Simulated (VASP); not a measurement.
# BiPt (P6_3/mmc) in VASP: notebook

The runs below take BiPt through single point, relaxation of cell and atoms, with PBE.

Program: VASP 6.6.1. These are calculated values, not measurements. Logs are shortened: lines on timing, memory, paths and dates and some standing lists are left out, and cuts for length are marked.

### 1 Starting point

The structure is hexagonal, space group P6_3/mmc (No. 194). The conventional cell has a = 4.428 Å, b = 4.428 Å, c = 5.572 Å, α = 90.00°, β = 90.00°, γ = 120.00°. Around Bi (site symmetry -6m2) lie 6 Pt at 2.91 Å. Around Pt (site symmetry -3m) lie 2 Pt at 2.79 Å and 6 Bi at 2.91 Å.

### 2 Single point, PBE

Input file INCAR:

```
SYSTEM = BiPt
PREC     = Accurate       ! precision mode
ENCUT    = 520            ! plane-wave cutoff, eV
EDIFF    = 1E-6           ! SCF threshold, eV
ISMEAR   = 0              ! smearing method
SIGMA    = 0.1            ! smearing width, eV
LREAL    = .False.        ! projectors in reciprocal space
LASPH    = .True.         ! aspherical terms in the spheres
NELM     = 100            ! most SCF steps
ALGO     = Fast           ! electronic algorithm
ISIF     = 2              ! what is computed and relaxed
LWAVE    = .False.        ! write WAVECAR
LCHARG   = .False.        ! write CHGCAR
GGA      = PE             ! functional
NBANDS   = 33             ! bands
```

Input file KPOINTS:

```
Automatic mesh
0
Gamma
  12 12 8
  0 0 0
```

Input file POSCAR:

```
BiPt
1.0
    4.4281718809      0.0000000000      0.0000000000
   -2.2140859405      3.8349093412      0.0000000000
    0.0000000000      0.0000000000      5.5720693656
Bi Pt
2 2
Direct
    0.3333333333      0.6666666667      0.2500000000
    0.6666666667      0.3333333333      0.7500000000
    0.0000000000      0.0000000000      0.0000000000
    0.0000000000      0.0000000000      0.5000000000
```

Potentials or basis: VASP PAW PBE potentials, release 64 (Bi_d, Pt).

Run with:

```
> cat potpaw_PBE.64/Bi_d/POTCAR potpaw_PBE.64/Pt/POTCAR > POTCAR
> mpirun -np 1 vasp_std > vasp.out
```

OUTCAR:

```text
SYSTEM = BiPt
   PREC = Accurate
   ENCUT = 520
   EDIFF = 1E-6
   ISMEAR = 0
   LREAL = .False.
   LASPH = .True.
   NELM = 100
   ISIF = 2
   GGA = PE

 ion  position               nearest neighbor table
   1  0.333  0.667  0.250-   3 2.91   4 2.91   3 2.91   4 2.91   3 2.91   4 2.91   2 3.78   2 3.78
                             2 3.78   2 3.78   2 3.78   2 3.78
   2  0.667  0.333  0.750-   3 2.91   4 2.91   3 2.91   4 2.91   3 2.91   4 2.91   1 3.78   1 3.78
                             1 3.78   1 3.78   1 3.78   1 3.78
   3  0.000  0.000  0.000-   4 2.79   4 2.79   1 2.91   2 2.91   2 2.91   1 2.91   2 2.91   1 2.91

   4  0.000  0.000  0.500-   3 2.79   3 2.79   1 2.91   2 2.91   2 2.91   1 2.91   2 2.91   1 2.91

  LATTYP: Found a hexagonal cell.
 ALAT       =     4.4281718809
 C/A-ratio  =     1.2583227380

  Lattice vectors:

 A1 = (   4.4281718809,   0.0000000000,   0.0000000000)
 A2 = (  -2.2140859405,   3.8349093412,   0.0000000000)
 A3 = (   0.0000000000,   0.0000000000,   5.5720693656)

Analysis of symmetry for initial positions (statically):
=====================================================================
 Subroutine PRICEL returns:
 Original cell was already a primitive cell.

 Routine SETGRP: Setting up the symmetry group for a
 hexagonal supercell.

 Subroutine GETGRP returns: Found 24 space group operations
 (whereof 12 operations were pure point group operations)
 out of a pool of 24 trial point group operations.

The static configuration has the point symmetry D_3d.
 The point group associated with its full space group is D_6h.

Analysis of symmetry for dynamics (positions and initial velocities):
=====================================================================
 Subroutine PRICEL returns:
 Original cell was already a primitive cell.

 Routine SETGRP: Setting up the symmetry group for a
 hexagonal supercell.

 Subroutine GETGRP returns: Found 24 space group operations
 (whereof 12 operations were pure point group operations)
 out of a pool of 24 trial point group operations.

The dynamic configuration has the point symmetry D_3d.
 The point group associated with its full space group is D_6h.

 Subroutine INISYM returns: Found 24 space group operations
 (whereof 12 operations are pure point group operations),
 and found     1 'primitive' translations

----------------------------------------------------------------------------------------

                                     Primitive cell

  volume of cell :      94.6229

  direct lattice vectors                    reciprocal lattice vectors
     4.428171881  0.000000000  0.000000000     0.225826826  0.130381179  0.000000000
    -2.214085940  3.834909341  0.000000000     0.000000000  0.260762357  0.000000000
     0.000000000  0.000000000  5.572069366     0.000000000  0.000000000  0.179466538

  length of vectors
     4.428171881  4.428171881  5.572069366     0.260762357  0.260762357  0.179466538

  position of ions in fractional coordinates (direct lattice)
     0.333333333  0.666666667  0.250000000
     0.666666667  0.333333333  0.750000000
     0.000000000  0.000000000  0.000000000
     0.000000000  0.000000000  0.500000000

  ion indices of the primitive-cell ions
   primitive index   ion index
                 1           1
                 2           2
                 3           3
                 4           4

----------------------------------------------------------------------------------------

 KPOINTS: Automatic mesh

Automatic generation of k-mesh.
 Grid dimensions read from file:
 generate k-points for:   12   12    8

 Generating k-lattice:

  Cartesian coordinates                     Fractional coordinates (reciprocal lattice)
     0.018818902  0.010865098  0.000000000     0.083333333  0.000000000  0.000000000
     0.000000000  0.021730196  0.000000000     0.000000000  0.083333333  0.000000000
     0.000000000  0.000000000  0.022433317     0.000000000  0.000000000  0.125000000

  Length of vectors
     0.021730196  0.021730196  0.022433317

  Shift w.r.t. Gamma in fractional coordinates (k-lattice)
     0.000000000  0.000000000  0.000000000

 Subroutine IBZKPT returns following result:
 ===========================================

 Found     95 irreducible k-points:

 Following reciprocal coordinates:
            Coordinates               Weight
  0.000000  0.000000  0.000000      1.000000
  0.083333  0.000000  0.000000      6.000000
  0.166667  0.000000  0.000000      6.000000
  0.250000  0.000000  0.000000      6.000000
  0.333333  0.000000  0.000000      6.000000
  0.416667  0.000000  0.000000      6.000000
[... 16 lines left out ...]
  0.250000  0.000000  0.125000     12.000000
  0.333333  0.000000  0.125000     12.000000
 [... further k-points ...]
   k-points           NKPTS =     95   k-points in BZ     NKDIM =     95   number of bands    NBANDS=     33
   number of dos      NEDOS =    301   number of ions     NIONS =      4
   total plane-waves  NPLWV =  54432
   dimension x,y,z NGX =    36 NGY =   36 NGZ =   42
   dimension x,y,z NGXF=    72 NGYF=   72 NGZF=   84
   ions per type =               2   2
   NGX,Y,Z   is equivalent  to a cutoff of  13.52, 13.52, 12.53 a.u.
   NGXF,Y,Z  is equivalent  to a cutoff of  27.03, 27.03, 25.06 a.u.
 SYSTEM =  BiPt
   PREC   = accura    normal or accurate (medium, high low for compatibility)
   ISTART =      0    job   : 0-new  1-cont  2-samecut
   ICHARG =      2    charge: 1-file 2-atom 10-const
   ISPIN  =      1    spin polarized calculation?
   LNONCOLLINEAR =      F non collinear calculations
   LSORBIT =      F    spin-orbit coupling
   LASPH  =      T    aspherical Exc in radial PAW
   ENCUT  =  520.0 eV  38.22 Ry    6.18 a.u.   8.23  8.23 10.36*2*pi/ulx,y,z
   NELM   =    100;   NELMIN=  2; NELMDL= -5     # of ELM steps
   EDIFF  = 0.1E-05   stopping-criterion for ELM
   LREAL  =      F    real-space projection
   EDIFFG = 0.1E-04   stopping-criterion for IOM
   NSW    =      0    number of steps for IOM
   IBRION =     -1    ionic relax: 0-MD 1-quasi-New 2-CG
   NFREE  =      0    steps in history (QN), initial steepest desc. (CG)
   ISIF   =      2    stress and relaxation
   ISYM   =      2    0-nonsym 1-usesym 2-fastsym
   POTIM  = 0.5000    time-step for ionic-motion
   TEBEG  =    0.0;   TEEND  =   0.0 temperature during run
   PSTRESS=    0.0 pullay stress
   NELECT =      50.0000    total number of electrons
   NUPDOWN=      -1.0000    fix difference up-down
   EMIN   =  10.00;   EMAX   =-10.00  energy-range for DOS
   EFERMI =   0.00;   METHOD = LEGACY
   ISMEAR =     0;   SIGMA  =   0.10  broadening in eV -4-tet -1-fermi 0-gaus
   EFERMI_NEDOS =   21; number of points for ismear=-14 and -15
   IALGO  =     68    algorithm
   IMIX   =      4    mixing-type and parameters
     AMIX     =   0.40;   BMIX     =  1.00
     AMIX_MAG =   1.60;   BMIX_MAG =  1.00
  volume/ion in A,a.u.               =      23.66       159.64
  Fermi-wavevector in a.u.,A,eV,Ry     =   1.323527  2.501103 23.833648  1.751724
  Thomas-Fermi vector in A             =   2.453128
   LORBIT       =      0    0 simple, 1 ext, 2 COOP (PROOUT), +10 PAW based schemes
   GGA     = PE    functional components
   LHFCALC =     F    Hartree Fock is set to
   AEXX    =    0.0000 exact exchange contribution
   IVDW    =     0    specifies the selected vdW correction
   LEPSILON=     F    determine dielectric tensor
   LRPA    =     F    only Hartree local field effects (RPA)
 non-spin polarized calculation
 RMM-DIIS sequential band-by-band and
 Gauss-broadening in eV      SIGMA  =   0.10
  energy-cutoff  :      520.00
  volume of cell :       94.62
 maximum number of plane-waves:      2578
 NGX is ok and might be reduce to    36
   NGX = 17   NGY = 17   NGZ = 21

 number of electron      50.0000017 magnetization

 Free energy of the ion-electron system (eV)
  ---------------------------------------------------
  ext. energy  EPLUGINS =         0.00000000
  ---------------------------------------------------
  free energy    TOTEN  =       -21.06722187 eV

  energy without entropy =      -21.05778920  energy(sigma->0) =      -21.06250554

 E-fermi :   8.5524     XC(G=0): -11.1141

 val. band max:        8.5337891498   @ k =   0.3333   0.0833   0.5000
 cond. band min:       8.5534229553   @ k =   0.2500   0.0833   0.0000
 fundamental gap:      0.0196338055
 Fermi energy:         8.5524218044

 k-point     1 :       0.0000    0.0000    0.0000
  band No.  band energies     occupation
      1     -14.4206      2.00000
      2     -14.4206      2.00000
      3     -14.3900      2.00000
      4     -14.3804      2.00000
      5     -14.3804      2.00000
      6     -14.3738      2.00000
[... 25 lines left out ...]
     32      14.2115      0.00000
     33      16.1016      0.00000

 k-point     2 :       0.0833    0.0000    0.0000
  band No.  band energies     occupation
      1     -14.4206      2.00000
      2     -14.4191      2.00000
      3     -14.3918      2.00000
      4     -14.3795      2.00000
      5     -14.3781      2.00000
      6     -14.3768      2.00000
[... 25 lines left out ...]
     32      14.4871      0.00000
     33      15.1510      0.00000

 k-point     3 :       0.1667    0.0000    0.0000
  band No.  band energies     occupation
      1     -14.4207      2.00000
      2     -14.4155      2.00000
      3     -14.3945      2.00000
      4     -14.3826      2.00000
      5     -14.3771      2.00000
      6     -14.3711      2.00000
[... 25 lines left out ...]
     32      14.4833      0.00000
     33      15.3432      0.00000

 k-point     4 :       0.2500    0.0000    0.0000
  band No.  band energies     occupation
      1     -14.4208      2.00000
      2     -14.4121      2.00000
      3     -14.3983      2.00000
      4     -14.3844      2.00000
      5     -14.3737      2.00000
      6     -14.3673      2.00000
[... 673 lines left out ...]
     32      14.6869      0.00000
     33      15.1199      0.00000

 k-point    23 :       0.2500    0.0000    0.1250
  band No.  band energies     occupation
      1     -14.4191      2.00000
      2     -14.4123      2.00000
      3     -14.3974      2.00000
      4     -14.3845      2.00000
      5     -14.3755      2.00000
      6     -14.3673      2.00000
[... 25 lines left out ...]
     32      15.1621      0.00000
     33      15.9308      0.00000

 k-point    24 :       0.3333    0.0000    0.1250
  band No.  band energies     occupation
      1     -14.4189      2.00000
      2     -14.4123      2.00000
      3     -14.4007      2.00000
      4     -14.3837      2.00000
      5     -14.3723      2.00000
      6     -14.3653      2.00000
[... 25 lines left out ...]
     32      15.0041      0.00000
     33      15.9620      0.00000

 [... further k-points ...]

------------------------ aborting loop because EDIFF is reached ----------------------------------------

  FORCE on cell =-STRESS in cart. coord.  units (eV):
  Direction    XX          YY          ZZ          XY          YZ          ZX
  --------------------------------------------------------------------------------------
  -------------------------------------------------------------------------------------
  Total       -0.0491949     -0.0491949     -0.0969822      0.0000000     -0.0000000     -0.0000000
  in kB       -0.8329794     -0.8329794     -1.6421269      0.0000000     -0.0000000     -0.0000000
  external PRESSURE =      -1.1026952 kB  Pullay stress =       0.0000000 kB

 VOLUME and BASIS-vectors are now :
 -----------------------------------------------------------------------------
  energy-cutoff  :      520.00
  volume of cell :       94.62
      direct lattice vectors                 reciprocal lattice vectors
     4.428171881  0.000000000  0.000000000     0.225826826  0.130381179  0.000000000
    -2.214085940  3.834909341  0.000000000     0.000000000  0.260762357  0.000000000
     0.000000000  0.000000000  5.572069366     0.000000000  0.000000000  0.179466538

 POSITION                                       TOTAL-FORCE (eV/Angst)
 -----------------------------------------------------------------------------------
     -0.00000      2.55661      1.39302         0.000000     -0.000000      0.000000
      2.21409      1.27830      4.17905        -0.000000      0.000000      0.000000
      0.00000      0.00000      0.00000         0.000000      0.000000      0.000000
      0.00000      0.00000      2.78603         0.000000      0.000000      0.000000
 -----------------------------------------------------------------------------------
    total drift:                               -0.000000      0.000000     -0.000000

  FREE ENERGIE OF THE ION-ELECTRON SYSTEM (eV)
  ---------------------------------------------------
  free  energy   TOTEN  =       -21.0672218669 eV

  energy  without entropy=      -21.0577892048  energy(sigma->0) =      -21.06250554
```

Run time: 5.3 min. Hardware: 1 thread of Intel Xeon Platinum 8259CL at 2.50GHz (Skylake/Cascade Lake), shared host; peak memory 0.4 GiB.

Results:

```yaml
Free_energy: -21.0672 eV
Pressure: -0.1 GPa
Band_gap_on_the_k_mesh: none (metal or under the smearing width)
```

Caveat: spin-orbit coupling is left out, which moves the levels of the heavy elements.

(Part 1 of 2 ends here.)
